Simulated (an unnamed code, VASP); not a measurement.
# Cross-check of Al2O3 (amorphous Al2O3) between VASP and the unnamed code

One calculation is typed for both programs; each brings its own data sets. How far apart do they land? The cell is taken from a series of runs on this material, whose earlier steps may have relaxed, scaled, displaced or heated it; both programs get it as it stands.

Method: plane waves, with VASP 6.6.1 beside it; PBE, in the unnamed code.

### 1. Set-up

The cell holds 175 atoms: 70 Al and 105 O. Cell: a = 12.179 Å, b = 12.179 Å, c = 12.179 Å, α = 90.0°, β = 90.0°, γ = 90.0°. As first built, before any earlier steps moved the atoms or strained the cell (in the runner's words): 175 atoms (70 Al, 105 O) placed at random at 3 g/cm^3, melted at 5000 K for 10 ps at fixed volume with the Morse and Coulomb pair potential with partial charges (Pedone, Malavasi, Menziani, Cormack and Segre, J. Phys. Chem. B 110, 11780 (2006)). Quenched from 5000 K to 300 K at 50 K/ps and fixed volume, held 10 ps at zero pressure.

### 2. VASP: single point, PBE

With cell and atoms fixed, the geometry can't cause a difference; cores, projectors, grids and the points listed under the comparison can.

Lines of VASP's logs that name or quote its potential files are left out.

INCAR

```
SYSTEM = Al2O3
PREC = Accurate
ENCUT = 520
EDIFF = 1E-06
NELM = 120
ISMEAR = 0
SIGMA = 0.01
LREAL = Auto
ALGO = Normal
GGA = PE
NBANDS = 542
LORBIT = 11
LWAVE = .FALSE.
LCHARG = .FALSE.
ISIF = 2
LASPH = .TRUE.
GGA_COMPAT = .FALSE.
EFERMI = MIDGAP
```

POSCAR

```
Al2O3
1.0
   12.1790000000      0.0000000000      0.0000000000
    0.0000000000     12.1790000000      0.0000000000
    0.0000000000      0.0000000000     12.1790000000
Al O
70 105
Direct
    0.1532100000      0.6356600000      0.5017300000
    0.2613300000      0.9770200000      0.8474700000
    0.2915000000      0.3794400000      0.9280600000
    0.3487100000      0.9483200000      0.6376100000
    0.9860500000      0.3358400000      0.9612900000
    0.8327200000      0.1558900000      0.3070500000
    0.6376300000      0.5896300000      0.7308000000
    0.0559900000      0.1713800000      0.3677400000
    0.9185600000      0.9172800000      0.3818000000
    0.7580600000      0.2572200000      0.9307800000
    0.9218500000      0.2401900000      0.7419500000
    0.1188200000      0.8857400000      0.5390100000
    0.1138200000      0.2762800000      0.5788400000
    0.0674600000      0.7252500000      0.9089500000
    0.2567400000      0.2242100000      0.2683500000
    0.9068200000      0.1182700000      0.5430000000
    0.4860700000      0.3827600000      0.7891600000
    0.0365400000      0.6313400000      0.1306900000
    0.9505900000      0.1799100000      0.1079600000
    0.8327200000      0.6882200000      0.0079500000
    0.3365700000      0.1731400000      0.6800400000
    0.7810300000      0.4006900000      0.3083600000
    0.2552300000      0.0227900000      0.4051500000
    0.4283000000      0.6933100000      0.2161600000
    0.5838200000      0.5017000000      0.1832200000
    0.6683300000      0.4763100000      0.9613100000
    0.0141200000      0.0287900000      0.7300300000
    0.9727400000      0.6792400000      0.7027200000
    0.5175500000      0.5626000000      0.4180000000
    0.7713200000      0.7723300000      0.6706600000
[... 139 atom lines left out ...]
    0.0163800000      0.6554700000      0.5725800000
    0.5818900000      0.5317300000      0.8490900000
    0.4659200000      0.4318300000      0.4392600000
    0.8030000000      0.3907300000      0.8449600000
    0.3955200000      0.0253700000      0.3664200000
    0.6998000000      0.3854800000      0.4294700000
```

KPOINTS

```
Automatic mesh
0
Gamma
1 1 1
0 0 0
```

PAW data sets: Al and O (PBE family, release 64).

Command:

```
export OMP_NUM_THREADS=3
mpirun -np 1 vasp_gam
```

Numbers of over 12 decimals in the logs are rounded to 6 here.

What it wrote:

```text
[banner, memory and clock lines left out]
running    1 mpi-ranks, on    1 nodes
[...]
Offloading initialized ...    1 GPUs detected
[...]
LDA part: xc-table for (Slater+PW92), standard interpolation
 POSCAR, INCAR and KPOINTS ok, starting setup
[...]
entering main loop
       N       E                     dE             d eps       ncg     rms          rms(c)
DAV:   1     0.726232147280E+04    0.72623E+04   -0.49862E+05  1092   0.154E+03
DAV:   2    -0.835219111012E+03   -0.80975E+04   -0.78329E+04  1330   0.371E+02
DAV:   3    -0.144956958318E+04   -0.61435E+03   -0.61009E+03  1280   0.107E+02
DAV:   4    -0.146042726128E+04   -0.10858E+02   -0.10816E+02  1288   0.156E+01
[...]
DAV:  17    -0.126806216866E+04    0.18411E-05   -0.70334E-05  1272   0.159E-02    0.920E-03
DAV:  18    -0.126806216916E+04   -0.49921E-06   -0.13439E-05  1248   0.613E-03    0.830E-03
DAV:  19    -0.126806216833E+04    0.82452E-06   -0.38309E-06  1168   0.446E-03
   1 F= -.12680622E+04 E0= -.12680622E+04  d E =0.000000E+00
```

Hardware: 1 × NVIDIA H100 80GB HBM3 (shared with other runs) with 1 MPI rank × 3 threads of AMD EPYC 7R13 (Zen 3), shared host.

OUTCAR, selected parts (step 2):

```text
  FREE ENERGIE OF THE ION-ELECTRON SYSTEM (eV)
  ---------------------------------------------------
  free  energy   TOTEN  =     -1268.0621683322 eV

  energy  without entropy=    -1268.0621683322  energy(sigma->0) =    -1268.06216833
```

The run ends at a pressure of 15.22 GPa, with forces up to 5.5 eV/Å.

### 3. The unnamed code: single point, PBE

The unnamed code runs on its default PAW (the set named soft_2) files.

The same cell, functional and mesh now go to the unnamed code, which takes its cutoff from its data sets.

input.yaml

```yaml
crystal:
  lattice:
    - [12.179, 0.0, 0.0]
    - [0.0, 12.179, 0.0]
    - [0.0, 0.0, 12.179]
  atoms:
    - { symbol: Al, position: [0.15321, 0.63566, 0.50173] }
    - { symbol: Al, position: [0.26133, 0.97702, 0.84747] }
    - { symbol: Al, position: [0.2915, 0.37944, 0.92806] }
    - { symbol: Al, position: [0.34871, 0.94832, 0.63761] }
    - { symbol: Al, position: [0.98605, 0.33584, 0.96129] }
    - { symbol: Al, position: [0.83272, 0.15589, 0.30705] }
    - { symbol: Al, position: [0.63763, 0.58963, 0.7308] }
    - { symbol: Al, position: [0.05599, 0.17138, 0.36774] }
    - { symbol: Al, position: [0.91856, 0.91728, 0.3818] }
    - { symbol: Al, position: [0.75806, 0.25722, 0.93078] }
    - { symbol: Al, position: [0.92185, 0.24019, 0.74195] }
    - { symbol: Al, position: [0.11882, 0.88574, 0.53901] }
    - { symbol: Al, position: [0.11382, 0.27628, 0.57884] }
    - { symbol: Al, position: [0.06746, 0.72525, 0.90895] }
    - { symbol: Al, position: [0.25674, 0.22421, 0.26835] }
    - { symbol: Al, position: [0.90682, 0.11827, 0.543] }
    - { symbol: Al, position: [0.48607, 0.38276, 0.78916] }
    - { symbol: Al, position: [0.03654, 0.63134, 0.13069] }
    - { symbol: Al, position: [0.95059, 0.17991, 0.10796] }
    - { symbol: Al, position: [0.83272, 0.68822, 0.00795] }
    - { symbol: Al, position: [0.33657, 0.17314, 0.68004] }
    - { symbol: Al, position: [0.78103, 0.40069, 0.30836] }
    - { symbol: Al, position: [0.25523, 0.02279, 0.40515] }
    - { symbol: Al, position: [0.4283, 0.69331, 0.21616] }
    - { symbol: Al, position: [0.58382, 0.5017, 0.18322] }
    - { symbol: Al, position: [0.66833, 0.47631, 0.96131] }
    - { symbol: Al, position: [0.01412, 0.02879, 0.73003] }
    - { symbol: Al, position: [0.97274, 0.67924, 0.70272] }
    - { symbol: Al, position: [0.51755, 0.5626, 0.418] }
    - { symbol: Al, position: [0.77132, 0.77233, 0.67066] }
[... 139 atom lines left out ...]
    - { symbol: O, position: [0.01638, 0.65547, 0.57258] }
    - { symbol: O, position: [0.58189, 0.53173, 0.84909] }
    - { symbol: O, position: [0.46592, 0.43183, 0.43926] }
    - { symbol: O, position: [0.803, 0.39073, 0.84496] }
    - { symbol: O, position: [0.39552, 0.02537, 0.36642] }
    - { symbol: O, position: [0.6998, 0.38548, 0.42947] }
kpoints:
  mp_grid: { grid: [1, 1, 1] }
hamiltonian:
  xc: pbe
scf:
  occupations: { method: fixed }
output:
  forces: true
```

Command:

```
dft run input.yaml --threads 4 --pin off --max-ram 8192MiB --backend cpu --events-out ev --progress --plain --runs-dir out
```

What it wrote:

```text
Engine: dft, aarch64-unknown-linux-gnu
Pseudopotentials: kind: paw
Pseudopotential: Al, paw, valence charge 3, recommended cutoff 420 eV (normal), Al.paw
Pseudopotential: O, paw, valence charge 6, recommended cutoff 420 eV (normal), O.paw
Functional definition: PBE
  parameter kappa = 0.804
  parameter beta = 0.066725
  exchange = pbe_x(kappa = kappa, mu = beta*pi^2/3)
  correlation = pbe_c(beta = beta)
Crystal: 175 atoms, lattice volume = 1806.487 Å³
Basis set: ecut = 420 eV, 35513 PW (Γ), exchange–correlation on 180×180×180 points (8 copies of the dense FFT grid, shifted against one another)
Bands: 595, of which v1, the nominal top of the filled ones, is band 420 counted from 1 (419 counted from 0)
Symmetry: 1 space group operations
Space group: P1 (ITA 1), of the structure as read, at distance tolerance 1.2e-4 Å
k-points: 1
Non-local potential: Al, projectors of the file, l = 0: 2, l = 1: 2, l = 2: 1
Non-local potential: O, projectors of the file, l = 0: 2, l = 1: 2, l = 2: 1
PAW form: soft (Blöchl's): semilocal exchange-correlation on the pseudo side does not see the compensation charge
PAW one-centre angular grid: Al, 110 points (default); XC on 64 Gauss nodes
PAW one-centre angular grid: O, 110 points (default); XC on 64 Gauss nodes
Initial density: superposition of atomic densities (neutral atoms: chi_scale 0, normalization atom), corrected by the library's trained network
Initial wavefunctions: pseudopotential atomic-orbital guess
Functional: x = pbe(κ = 0.804, μ = 0.219515), c = pbe(β = 0.066725)
SCF iter   1: F=—  HF=-97427.414607 eV  |F-HF|=—  |Δ(HF+E_count)|=         —  Δρ=2.65e-3  dr2=1.92e-1  ethr=1.77e-3  ⟨swp⟩=5.0  Hψ=1908  notcnv=0  defer=172
preconditioner: auto → Resta (q_TF=auto, 2.401 Å⁻¹)  ε∞=3.4  [insulator: Δε(μ)=3.777 eV  Ē_g=16.229 eV  n_scr=436 (ndim 8)  ℏωp=25.3 eV  f_vac=0.029  ε∞_Penn≈3.4]
SCF iter   2: F=—  HF=-97427.383332 eV  |F-HF|=—  |Δ(HF+E_count)|=   3.13e-2  Δρ=1.40e-3  dr2=4.60e-2  ethr=2.29e-5  ⟨swp⟩=3.0  Hψ=882  notcnv=0  defer=173
SCF iter   3: F=—  HF=-97427.384055 eV  |F-HF|=—  |Δ(HF+E_count)|=   7.23e-4  Δρ=6.08e-4  dr2=1.08e-2  ethr=5.48e-6  ⟨swp⟩=3.0  Hψ=721  notcnv=0  defer=130
automatic band count: iteration 3 solves 552 bands in place of 595: the levels show a gap, and the empty bands left out lie too high to hold charge; the band table lists the bands solved (type scf.n_extra_bands for more)
SCF iter   4: F=—  HF=-97427.383074 eV  |F-HF|=—  |Δ(HF+E_count)|=   9.81e-4  Δρ=1.91e-4  dr2=6.40e-4  ethr=1.28e-6  ⟨swp⟩=2.0  Hψ=761  notcnv=0  defer=130
SCF iter   5: F=—  HF=-97427.383167 eV  |F-HF|=—  |Δ(HF+E_count)|=   9.37e-5  Δρ=1.15e-4  dr2=1.84e-4  ethr=7.62e-8  ⟨swp⟩=2.0  Hψ=773  notcnv=0  defer=130
SCF iter   6: F=—  HF=-97427.383165 eV  |F-HF|=—  |Δ(HF+E_count)|=   2.59e-6  Δρ=2.79e-5  dr2=1.34e-5  ethr=2.19e-8  ⟨swp⟩=2.0  Hψ=797  notcnv=0  defer=128
SCF iter   7: F=—  HF=-97427.386758 eV  |F-HF|=—  |Δ(HF+E_count)|=   3.59e-3  Δρ=1.14e-5  dr2=1.97e-6  ethr=1.60e-9  ⟨swp⟩=2.0  Hψ=972  notcnv=0  defer=127
SCF iter   8: F=—  HF=-97427.386760 eV  |F-HF|=—  |Δ(HF+E_count)|=   1.58e-6  Δρ=5.95e-6  dr2=5.33e-7  ethr=2.35e-10  ⟨swp⟩=2.0  Hψ=845  notcnv=0  defer=127
SCF iter   9: F=-97427.386760 eV  HF=-97427.386760 eV  |F-HF|=7.19e-9  |Δ(HF+E_count)|=   8.98e-8  Δρ=1.81e-6  dr2=4.94e-8  ethr=1.19e-11  ⟨swp⟩=2.0  Hψ=1784  notcnv=0
SCF 1 converged in 9 iterations: F = -97427.386760 eV  dr2 = 4.94e-8
  greatest PAW one-centre occupation: 0.868 electrons in one spin orbital (limit 2), on the O atom at site 165 (counted from 0), in its partial waves of l = 0
SCF converged after 9 iterations
Free energy (F): -97427.386760 eV
Harris-Foulkes:  -97427.386760 eV  (|F-HF|=7.19e-9)
Internal energy: -97427.386760 eV  (E = F + TS)
E sigma→0 (E₀):  -97427.386760 eV
Fermi energy:    6.093943 eV
--- Per-component energies (eV) ---
  E_band       = -906.358864
  E_kinetic    = 20695.882770
  E_local      = -43563.367449  (includes V_loc(G=0)·N_el)
  E_nonlocal   = 5763.349389
  E_hartree    = 16237.296844
  E_xc         = -10705.528002
  E_vxc        = -12143.916007  (∫ρ·V_xc dr)
  E_paw        = -49429.925271  (= ΣΔE_a)
  E_vpaw       = -4133.150744  (= ΣTr[D̂ρ^β])
  E_aug_tail   = 0.267210  (compensation charges beyond the density's cutoff)
  E_ewald      = -36425.362251
  E_smearing   = -0.000000  (= −TS)
  E_closure    = -0.000000  (closes the sum)
  Σ components = -97427.386760   (vs F -97427.386760, Δ=0.00e0)
--- Forces (eV/Å), atoms counted from 1 ---
  atom   1  Al    -0.20052887    -0.77472170     1.41429821
  atom   2  Al    -0.88885202    -0.79934900     0.65364921
  atom   3  Al     1.38039357     1.84745274    -1.88290371
  atom   4  Al     0.59592851    -0.12119634     0.35376525
  atom   5  Al     0.79716034     0.79566370    -0.07724221
  atom   6  Al    -0.24496359     0.32893483     0.16579320
[...]
atom  11  Al     0.49395680    -0.50755764     1.14945809
  atom  12  Al    -1.01611243    -0.56979044    -1.51991193
  atom  13  Al     0.85508747     0.50085180    -1.75773854
  atom  14  Al     0.58770109     1.00963338    -0.95704495
  atom  15  Al    -1.72155627    -0.48737875    -2.53869509
  atom  16  Al    -1.37826152    -0.13420151    -3.23774764
  atom  17  Al    -1.67111168     1.61115996     0.86336271
  atom  18  Al     0.79142168    -1.18612182     0.12111707
  atom  19  Al     1.03989198    -1.45475659     0.62506453
  atom  20  Al    -0.59498247     2.38461190    -1.36308643
  atom  21  Al     0.72315607     0.63938960    -1.70238430
  atom  22  Al     0.94109664    -0.16375898    -1.00297140
  atom  23  Al     0.39809925    -0.88876778     0.17732413
  atom  24  Al    -0.53395413    -2.66637711     0.41793077
  atom  25  Al     1.16666429     0.33539854     2.12054083
  atom  26  Al    -0.12300350    -1.50036133    -0.04480305
  atom  27  Al    -0.28279427     0.44250859     1.02827880
  atom  28  Al     0.83429024     1.90952375     1.06457535
[...]
atom 168  O     -0.56160934    -0.60599959     2.94839838
  atom 169  O      0.32834266     0.57733065     1.05744704
  atom 170  O      1.30888500     0.30932484    -0.65264739
  atom 171  O      1.44384354    -1.50396384     0.20768784
  atom 172  O      0.64407121    -2.11172848    -0.72234722
  atom 173  O      0.23483696     1.53766088     2.20439418
  atom 174  O      0.75060339     0.11737581    -0.61520624
  atom 175  O     -0.33940005    -0.77592783    -1.21923296
  max |Σ_I F_I| component: 1.43e-4 eV/Å
```

The job ended after 27 s (4 threads of Arm Neoverse V2, shared host; peak memory 2.6 GiB).

### 4. Differences

Known differences besides the potentials themselves: fixed occupations in the unnamed code, narrow Gaussian smearing in VASP; the cutoff is 420 eV in the unnamed code and 520 eV in VASP (PREC = Accurate, projectors in real space). Total energies have different zeros and are not compared.

Both answers:

```tsv
quantity	unnamed code	VASP	difference
gap on the k mesh (eV)	3.676	3.670	+0.006
```

Forces on 8 of the 175 atoms, those with the largest forces and the largest differences (eV/Å; atoms numbered as in POSCAR):

```tsv
atom	unnamed code x, y, z	VASP x, y, z
Al16	-1.378, -0.134, -3.238	-1.362, -0.111, -3.260
Al42	3.717, 1.170, -0.991	3.762, 1.172, -0.991
Al53	0.710, 1.080, -1.976	0.769, 1.063, -2.015
Al57	-1.169, -0.209, 2.999	-1.170, -0.207, 3.008
Al60	1.990, 2.555, 0.576	2.019, 2.568, 0.574
O97	2.847, 0.391, -2.667	2.876, 0.405, -2.696
O100	-2.895, -1.869, 4.194	-2.943, -1.895, 4.272
O102	-4.344, -1.395, -0.092	-4.432, -1.417, -0.103
```

The forces differ by 19 meV/Å r.m.s., which is 1.7 % of the r.m.s. force of 1.075 eV/Å (both taken over all components). A gap on the mesh is an upper bound, since the band edges may lie between its points.

### 5. What came out

```yaml
r_m_s_force_difference_single_point_pbe: 1.7 % of the r.m.s. force
```

The r.m.s. force difference is 1.7 % of the r.m.s. force (single point, PBE), within the 3 % picked in this series as the mark of a large difference. How closely two codes agree says nothing of how well the functional describes the real material.

[Lines on the potential files, build, host, timing and source positions are cut from VASP's logs without a mark.]

[Logs are printed without paths, hosts, clocks, repeated set-up lines and the standing remarks that a program may print on its own settings, such as how far it seeks lower states.]

[Hosts, paths, dates, database ids (printed as entryN), source tags and the programs' standing remarks are cut or masked in the printed files.]

[VASP runs that did not converge can be left out without a line of their own.]
